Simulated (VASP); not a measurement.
# LaB6: cell size against the level of theory, part 3 of 3

Aim: relax LaB6 at several levels and hold each cell against experiment. The start is a cell from a database of measured crystal structures.

VASP 6.6.1, plane waves and PAW; the level of theory is named at each step.

So far. Step 4 (Relaxation with PBE): It ends at 10.24 Å³/atom, -0.2 % from the start, with 0.03 GPa left. The conventional cell has a = 4.154 Å. Step 5 (Relaxation with r2SCAN): It ends at 10.22 Å³/atom, -0.4 % from the start, with 0.08 GPa left. The conventional cell has a = 4.152 Å.

**6. Relaxation with PBE + D3(BJ)**

This step: PBE with D3(BJ); plane waves and PAW (La, B) (VASP 6.6.1).

A dispersion term adds the long-range attraction that semilocal functionals lack. D3 with Becke-Johnson damping keeps a finite attraction at short range.

The input, INCAR:

```
SYSTEM = LaB6
PREC = Accurate
ENCUT = 520
EDIFF = 1E-06
NELM = 100
ISMEAR = -1
SIGMA = 0.05
LREAL = .FALSE.
ALGO = Normal
GGA = PE
IVDW = 12
NBANDS = 21
LASPH = .TRUE.
LORBIT = 11
LWAVE = .FALSE.
LCHARG = .FALSE.
KPAR = 8
IBRION = 2
NSW = 60
ISIF = 3
EDIFFG = -0.01
```

The input, POSCAR:

```
LaB6
1.0
    4.1570000000      0.0000000000      0.0000000000
    0.0000000000      4.1570000000      0.0000000000
    0.0000000000      0.0000000000      4.1570000000
La B
1 6
Direct
    0.0000000000      0.0000000000      0.0000000000
    0.1975000000      0.5000000000      0.5000000000
    0.5000000000      0.1975000000      0.5000000000
    0.8025000000      0.5000000000      0.5000000000
    0.5000000000      0.8025000000      0.5000000000
    0.5000000000      0.5000000000      0.1975000000
    0.5000000000      0.5000000000      0.8025000000
```

The input, KPOINTS:

```
Automatic mesh
0
Gamma
6 6 6
0 0 0
```

The projector-augmented-wave data sets are La and B (PBE family, release 64).

Run with:

```sh
mpirun -np 8 vasp_std
```

Log:

```text
[... set-up lines as in an earlier step ...]
 entering main loop
       N       E                     dE             d eps       ncg     rms          rms(c)
[... 15 cycles as in an earlier step ...]
   1 F= -.50833351E+02 E0= -.50829109E+02  d E =-.508334E+02
[...]
2 F= -.50767943E+02 E0= -.50762474E+02  d E =0.654073E-01
[...]
3 F= -.50870007E+02 E0= -.50865333E+02  d E =-.366566E-01
[...]
4 F= -.50872142E+02 E0= -.50867802E+02  d E =-.213452E-02
[...]
5 F= -.50873645E+02 E0= -.50869176E+02  d E =-.363733E-02
[...]
6 F= -.50873643E+02 E0= -.50869171E+02  d E =-.363604E-02
[...]
reached required accuracy - stopping structural energy minimisation
```

Wall time 39 s (8 MPI ranks of Intel Xeon Platinum 8488C (Sapphire Rapids), shared host); peak memory 1.9 GiB; 4.4 min of CPU time.

From OUTCAR (step 6):

```text
 Edisp (eV)   -1.84824

 Edisp (eV)   -1.84795

  Total      -0.02920    -0.02920    -0.02920     0.00000     0.00000    -0.00000
  in kB      -0.66751    -0.66751    -0.66751     0.00000     0.00000    -0.00000
  external pressure =       -0.67 kB  Pullay stress =        0.00 kB

 POSITION                                       TOTAL-FORCE (eV/Angst)
 -----------------------------------------------------------------------------------
      0.00000      0.00000      0.00000        -0.000000      0.000000      0.000000
      0.82198      2.06154      2.06154         0.006992      0.000000      0.000000
      2.06154      0.82198      2.06154        -0.000000      0.006992     -0.000000
      3.30111      2.06154      2.06154        -0.006992     -0.000000     -0.000000
      2.06154      3.30111      2.06154        -0.000000     -0.006992      0.000000
      2.06154      2.06154      0.82198        -0.000000     -0.000000      0.006992
      2.06154      2.06154      3.30111        -0.000000      0.000000     -0.006992
 -----------------------------------------------------------------------------------
    total drift:                                0.000000      0.000000     -0.000000

  FREE ENERGIE OF THE ION-ELECTRON SYSTEM (eV)
  ---------------------------------------------------
  free  energy   TOTEN  =       -50.8736433574 eV

  energy  without entropy=      -50.8646976835  energy(sigma->0) =      -50.86917052

[... 2 parts as in an earlier step ...]

[... 2 further parts left out ...]
[key lines of the parts left out:]
E-fermi :   8.8101
```

Dispersion corrections of this kind ignore metallic screening and tend to overbind metals.

It ends at 10.01 Å³/atom, -2.4 % from the start, with -0.07 GPa left. The conventional cell has a = 4.123 Å. Against plain PBE, the dispersion term moves a by -0.7 %.

**7. Relaxation with r2SCAN + rVV10**

This step: r2SCAN with rVV10; plane waves and PAW (La, B) (VASP 6.6.1).

LUSE_VDW switches on a nonlocal correlation term for dispersion.

Edit INCAR of step 6 so:

```diff
@@ -9,6 +9,9 @@
 ALGO = Normal
-GGA = PE
-IVDW = 12
+METAGGA = R2SCAN
+LUSE_VDW = .TRUE.
+IVDW_NL = 2
+BPARAM = 11.95
+CPARAM = 0.0093
+LASPH = .TRUE.
 NBANDS = 21
-LASPH = .TRUE.
 LORBIT = 11
```

POSCAR is that of step 6.

KPOINTS is that of step 6.

Run with:

```sh
mpirun -np 8 vasp_std
```

Log:

```text
[banner, memory and clock lines left out]
running    8 mpi-ranks, on    1 nodes
[...]
[... a notice as in an earlier step ...]

|                                                                             |
|               ----> ADVICE to this user running VASP <----                  |
|                                                                             |
|     You have switched on vdW-DFT.                                           |
|     This routine was written and supplied by Jiri Klimes. We recommend      |
|     that you carefully read and cite the following publications:            |
|       J. Klimes, D.R. Bowler, A. Michelides                                 |
|          J. Phys.: Cond Matt. 22 022201 (2010)                              |
|       J. Klimes, D.R. Bowler, A. Michelides                                 |
|          Phys. Rev. B. 83, 195131 (2011)                                    |
|     and references therein.                                                 |
[...]
Total rVV10 correction in eV:      0.2996110    30.3007360
Total rVV10 correction in eV:      0.2996110    30.3007360
Total rVV10 correction in eV:      0.2996110    30.3007360
Total rVV10 correction in eV:      0.2996115    30.3007362
Total rVV10 correction in eV:      0.2996115    30.3007362
Total rVV10 correction in eV:      0.2996115    30.3007362
Total rVV10 correction in eV:      0.2996115    30.3007362
Total rVV10 correction in eV:      0.2996115    30.3007362
Total rVV10 correction in eV:      0.2996115    30.3007362
Total rVV10 correction in eV:      0.2996115    30.3007362
Total rVV10 correction in eV:      0.2996115    30.3007362
   1 F= -.77893639E+02 E0= -.77889539E+02  d E =-.778936E+02
[... from here on, the cycles between the ionic steps are left out ...]
   2 F= -.77824398E+02 E0= -.77818834E+02  d E =0.692412E-01
   3 F= -.77913377E+02 E0= -.77908841E+02  d E =-.197379E-01
   4 F= -.77913376E+02 E0= -.77908830E+02  d E =-.197366E-01
   5 F= -.77913507E+02 E0= -.77909000E+02  d E =-.131360E-03
   6 F= -.77913533E+02 E0= -.77909015E+02  d E =-.157373E-03
   7 F= -.77913533E+02 E0= -.77909014E+02  d E =-.157503E-03
   8 F= -.77913524E+02 E0= -.77909028E+02  d E =0.932029E-05
   9 F= -.77913541E+02 E0= -.77909031E+02  d E =-.743143E-05
[...]
reached required accuracy - stopping structural energy minimisation
```

The job ended after 4.7 min (8 MPI ranks; peak memory 2.9 GiB; 36 min of CPU time).

From OUTCAR (step 7):

```text
  Total       -0.0009614     -0.0009614     -0.0009614     -0.0000000     -0.0000000     -0.0000000
  in kB       -0.0215886     -0.0215886     -0.0215886     -0.0000000     -0.0000000     -0.0000000
  external PRESSURE =      -0.0215886 kB  Pullay stress =       0.0000000 kB

 POSITION                                       TOTAL-FORCE (eV/Angst)
 -----------------------------------------------------------------------------------
      0.00000      0.00000      0.00000         0.000000      0.000000      0.000000
      0.82843      2.07378      2.07378        -0.000166     -0.000000      0.000000
      2.07378      0.82843      2.07378         0.000000     -0.000166      0.000000
      3.31913      2.07378      2.07378         0.000166      0.000000     -0.000000
      2.07378      3.31913      2.07378        -0.000000      0.000166     -0.000000
      2.07378      2.07378      0.82843        -0.000000     -0.000000     -0.000166
      2.07378      2.07378      3.31913         0.000000      0.000000      0.000166
 -----------------------------------------------------------------------------------
    total drift:                                0.000000     -0.000000      0.000000

  FREE ENERGIE OF THE ION-ELECTRON SYSTEM (eV)
  ---------------------------------------------------
  free  energy   TOTEN  =       -77.9135406525 eV

  energy  without entropy=      -77.9045211926  energy(sigma->0) =      -77.90903092

[... 2 parts as in an earlier step ...]

[... 2 further parts left out ...]
[key lines of the parts left out:]
E-fermi :   8.8349
```

It ends at 10.19 Å³/atom, -0.7 % from the start, with 0.00 GPa left. The conventional cell has a = 4.148 Å. Against plain r2SCAN, the dispersion term moves a by -0.1 %.

**8. Relaxation with vdW-DF-cx**

This step: vdW-DF-cx; plane waves and PAW (La, B) (VASP 6.6.1).

vdW-DF-cx takes its exchange from the same plasmon model as its correlation.

Edit INCAR of step 7 so:

```diff
@@ -9,7 +9,5 @@
 ALGO = Normal
-METAGGA = R2SCAN
+GGA = CX
+AGGAC = 0
 LUSE_VDW = .TRUE.
-IVDW_NL = 2
-BPARAM = 11.95
-CPARAM = 0.0093
 LASPH = .TRUE.
```

POSCAR is that of step 7.

KPOINTS is that of step 7.

Run with:

```sh
mpirun -np 8 vasp_std
```

Log:

```text
[banner, memory and clock lines left out]
running    8 mpi-ranks, on    1 nodes
[...]
[... a notice as in an earlier step ...]

 [... a notice as in an earlier step ...]

 [... a notice as in an earlier step ...]

 LDA part: xc-table for (Slater+PW92), standard interpolation
 POSCAR, INCAR and KPOINTS ok, starting setup
[...]
entering main loop
       N       E                     dE             d eps       ncg     rms          rms(c)
DAV:   1     0.212562819311E+03    0.21256E+03   -0.11378E+04   880   0.175E+03
DAV:   2    -0.666154060411E+01   -0.21922E+03   -0.19756E+03   973   0.295E+02
DAV:   3    -0.457832942823E+02   -0.39122E+02   -0.34678E+02  1252   0.137E+02
DAV:   4    -0.474025177394E+02   -0.16192E+01   -0.16042E+01  1523   0.307E+01
[...]
DAV:  13    -0.436690517753E+02    0.94377E-04   -0.59680E-04  1608   0.215E-01    0.452E-03
DAV:  14    -0.436690540773E+02   -0.23020E-05   -0.26419E-05  1172   0.312E-02    0.253E-03
DAV:  15    -0.436690540736E+02    0.36825E-08   -0.27107E-06  1039   0.131E-02
   1 F= -.43669054E+02 E0= -.43664851E+02  d E =-.436691E+02
[... from here on, the cycles between the ionic steps are left out ...]
   2 F= -.43632856E+02 E0= -.43627565E+02  d E =0.361982E-01
   3 F= -.43680580E+02 E0= -.43676038E+02  d E =-.115255E-01
   4 F= -.43680578E+02 E0= -.43676029E+02  d E =-.115237E-01
   5 F= -.43680870E+02 E0= -.43676393E+02  d E =-.292329E-03
   6 F= -.43680942E+02 E0= -.43676442E+02  d E =-.364050E-03
[...]
reached required accuracy - stopping structural energy minimisation
```

The job ended after 2.6 min (8 MPI ranks; peak memory 3.3 GiB).

OUTCAR, selected parts (step 8):

```text
  Total        0.0117967      0.0117967      0.0117967      0.0000000      0.0000000     -0.0000000
  in kB        0.2652673      0.2652673      0.2652673      0.0000000      0.0000000     -0.0000000
  external PRESSURE =       0.2652673 kB  Pullay stress =       0.0000000 kB

 POSITION                                       TOTAL-FORCE (eV/Angst)
 -----------------------------------------------------------------------------------
      4.14569     -0.00000      4.14569        -0.000000     -0.000000      0.000000
      0.82544      2.07284      2.07284        -0.008142      0.000000      0.000000
      2.07284      0.82544      2.07284        -0.000000     -0.008142      0.000000
      3.32024      2.07284      2.07284         0.008142     -0.000000      0.000000
      2.07284      3.32024      2.07284        -0.000000      0.008142      0.000000
      2.07284      2.07284      0.82544        -0.000000      0.000000     -0.008142
      2.07284      2.07284      3.32024        -0.000000     -0.000000      0.008142
 -----------------------------------------------------------------------------------
    total drift:                                0.000000      0.000000      0.000000

  FREE ENERGIE OF THE ION-ELECTRON SYSTEM (eV)
  ---------------------------------------------------
  free  energy   TOTEN  =       -43.6809418015 eV

  energy  without entropy=      -43.6719421245  energy(sigma->0) =      -43.67644196

[... 2 parts as in an earlier step ...]

[... 2 further parts left out ...]
[key lines of the parts left out:]
E-fermi :   8.6085
```

It ends at 10.18 Å³/atom, -0.8 % from the start, with 0.03 GPa left. The conventional cell has a = 4.146 Å.

**9. Relaxation with PBE + TS**

This step: PBE with TS; plane waves and PAW (La, B) (VASP 6.6.1).

The Tkatchenko-Scheffler scheme scales free-atom polarisabilities by Hirshfeld volumes.

Edit INCAR of step 8 so:

```diff
@@ -9,7 +9,6 @@
 ALGO = Normal
-GGA = CX
-AGGAC = 0
-LUSE_VDW = .TRUE.
+GGA = PE
+IVDW = 20
+NBANDS = 21
 LASPH = .TRUE.
-NBANDS = 21
 LORBIT = 11
```

POSCAR is that of step 8.

KPOINTS is that of step 8.

Run with:

```sh
mpirun -np 8 vasp_std
```

Log:

```text
[banner, memory and clock lines left out]
running    8 mpi-ranks, on    1 nodes
[...]
|                                                                             |
|           W    W    AA    RRRRR   N    N  II  N    N   GGGG   !!!           |
|           W    W   A  A   R    R  NN   N  II  NN   N  G    G  !!!           |
|           W    W  A    A  R    R  N N  N  II  N N  N  G       !!!           |
|           W WW W  AAAAAA  RRRRR   N  N N  II  N  N N  G  GGG   !            |
|           WW  WW  A    A  R   R   N   NN  II  N   NN  G    G                |
|           W    W  A    A  R    R  N    N  II  N    N   GGGG   !!!           |
|                                                                             |
|     For optimal performance we recommend to set                             |
|       NCORE = 2 up to number-of-cores-per-socket                            |
|     NCORE specifies how many cores store one orbital (NPAR=cpu/NCORE).      |
|     This setting can greatly improve the performance of VASP for DFT.       |
|     The default, NCORE=1 might be grossly inefficient on modern             |
|     multi-core architectures or massively parallel machines. Do your        |
|     Unfortunately you need to use the default for GW and RPA                |
|     calculations (for HF NCORE is supported but not extensively tested      |
|     yet).                                                                   |
|                                                                             |

|                                                                             |
|     EEEEEEE  RRRRRR   RRRRRR   OOOOOOO  RRRRRR      ###     ###     ###     |
|     E        R     R  R     R  O     O  R     R     ###     ###     ###     |
|     E        R     R  R     R  O     O  R     R     ###     ###     ###     |
|     EEEEE    RRRRRR   RRRRRR   O     O  RRRRRR       #       #       #      |
|     E        R   R    R   R    O     O  R   R                               |
|     E        R    R   R    R   O     O  R    R      ###     ###     ###     |
|     EEEEEEE  R     R  R     R  OOOOOOO  R     R     ###     ###     ###     |
|                                                                             |
|     Error: missing parameters C6 for the following elements: La.            |
|     Use flag VDW_C6 or VDW_C6au to define C6 for each atomic type in        |
|     POSCAR!                                                                 |
|                                                                             |
|       ---->  I REFUSE TO CONTINUE WITH THIS SICK JOB ... BYE!!! <----       |
|                                                                             |

1
1
1
1
1
1
1
1
```

The job ended after 9.2 s (8 MPI ranks).

VASP stopped before it finished a first electronic cycle.

VASP's message: “Error: missing parameters C6 for the following elements: La. Use flag VDW_C6 or VDW_C6au to define C6 for each atomic type in”. No number of this run is used.

**10. The cells as a table**

This step: relaxed cells at several levels; plane waves and PAW (VASP 6.6.1).

Derived from the runs above.

Lengths are those of the conventional cell; cost is the wall time of each run, as given at its step, times its ranks, without the set-up around it. Results by level, by row:

```tsv
level	volume (Å³/atom)	change from the start (%)	a (Å)	cost (core minutes)
LDA	9.87	-3.8	4.103	3.47
PBEsol	10.07	-1.9	4.131	4.27
PBE	10.24	-0.2	4.154	2.53
r2SCAN	10.22	-0.4	4.152	6.67
PBE + D3(BJ)	10.01	-2.4	4.123	5.2
r2SCAN + rVV10	10.19	-0.7	4.148	37.9
vdW-DF-cx	10.18	-0.8	4.146	20.9
```

**11. Outcome**

| Item | Value |
| --- | --- |
| volume, LDA | 9.870 Å³/atom |
| volume, PBEsol | 10.07 Å³/atom |
| volume, PBE | 10.24 Å³/atom |
| volume, r2SCAN | 10.22 Å³/atom |
| volume, PBE + D3(BJ) | 10.01 Å³/atom |
| volume, r2SCAN + rVV10 | 10.19 Å³/atom |
| volume, vdW-DF-cx | 10.18 Å³/atom |

For LaB6 the levels give volumes between 9.870 Å³/atom (LDA) and 10.24 Å³/atom (PBE), a spread of 3.7 %, while the cost of the finished runs spans a factor of 15. Within 1 % of experiment on every length: PBEsol, PBE, r2SCAN, PBE + D3(BJ), r2SCAN + rVV10 and vdW-DF-cx. The nearest, PBE, is among the cheap ones. Thermal and zero-point expansion, often some tenths of a per cent in length, bear on this order: with the measured lengths lowered by an assumed 0.4 % the nearest becomes vdW-DF-cx. The costs hold the number of ionic steps as well as the price of the functional. Adding D3(BJ) to PBE changes the volume by -2.2 % (a by -0.7 %). Adding rVV10 to r2SCAN changes the volume by -0.3 % (a by -0.1 %). Pairwise corrections of the D and TS kind ignore the screening in a metal, so they may overbind here. Within 0.02 Å all end in space group Pm-3m; the runs can't lower the symmetry of the start. Not obtained: PBE + TS, because the run was refused. Each is a single relaxation on the plane waves of the start cell, so larger changes of volume carry a basis-set error that was not tested here.

Comparison with the measured values:

```
              quantity  measured             LDA          PBEsol             PBE          r2SCAN    PBE + D3(BJ)  r2SCAN + rVV10       vdW-DF-cx
lattice constant a (Å)     4.157  4.103 (-1.3 %)  4.131 (-0.6 %)  4.154 (-0.1 %)  4.152 (-0.1 %)  4.123 (-0.8 %)  4.148 (-0.2 %)  4.146 (-0.3 %)
```

Measured values from arxiv:2008.00057 (2020).

Verdict: For the lattice constant a, of the levels listed nearest comes PBE (-0.1 %, good agreement) and farthest LDA (-1.3 %, fair agreement). The grades are ours: good and fair within 0.7 and 1.5 % for the lattice constant a. For lattice constants the calculation has a static lattice, without zero-point motion or thermal expansion (measured at up to 300 K).

[Lines on the potential files, build, host, timing and source positions are cut from VASP's logs without a mark.]

[Logs are printed without paths, hosts, clocks, repeated set-up lines and the standing remarks that a program may print on its own settings, such as how far it seeks lower states.]

[Hosts, paths, dates, database ids (printed as entryN), source tags and the programs' standing remarks are cut or masked in the printed files.]

[A measured line is paired with the nearest computed mode of its activity, which favours agreement.]

[In band tables of VASP the shares of atoms and orbitals are scaled to a sum of 1 inside the atoms' spheres.]
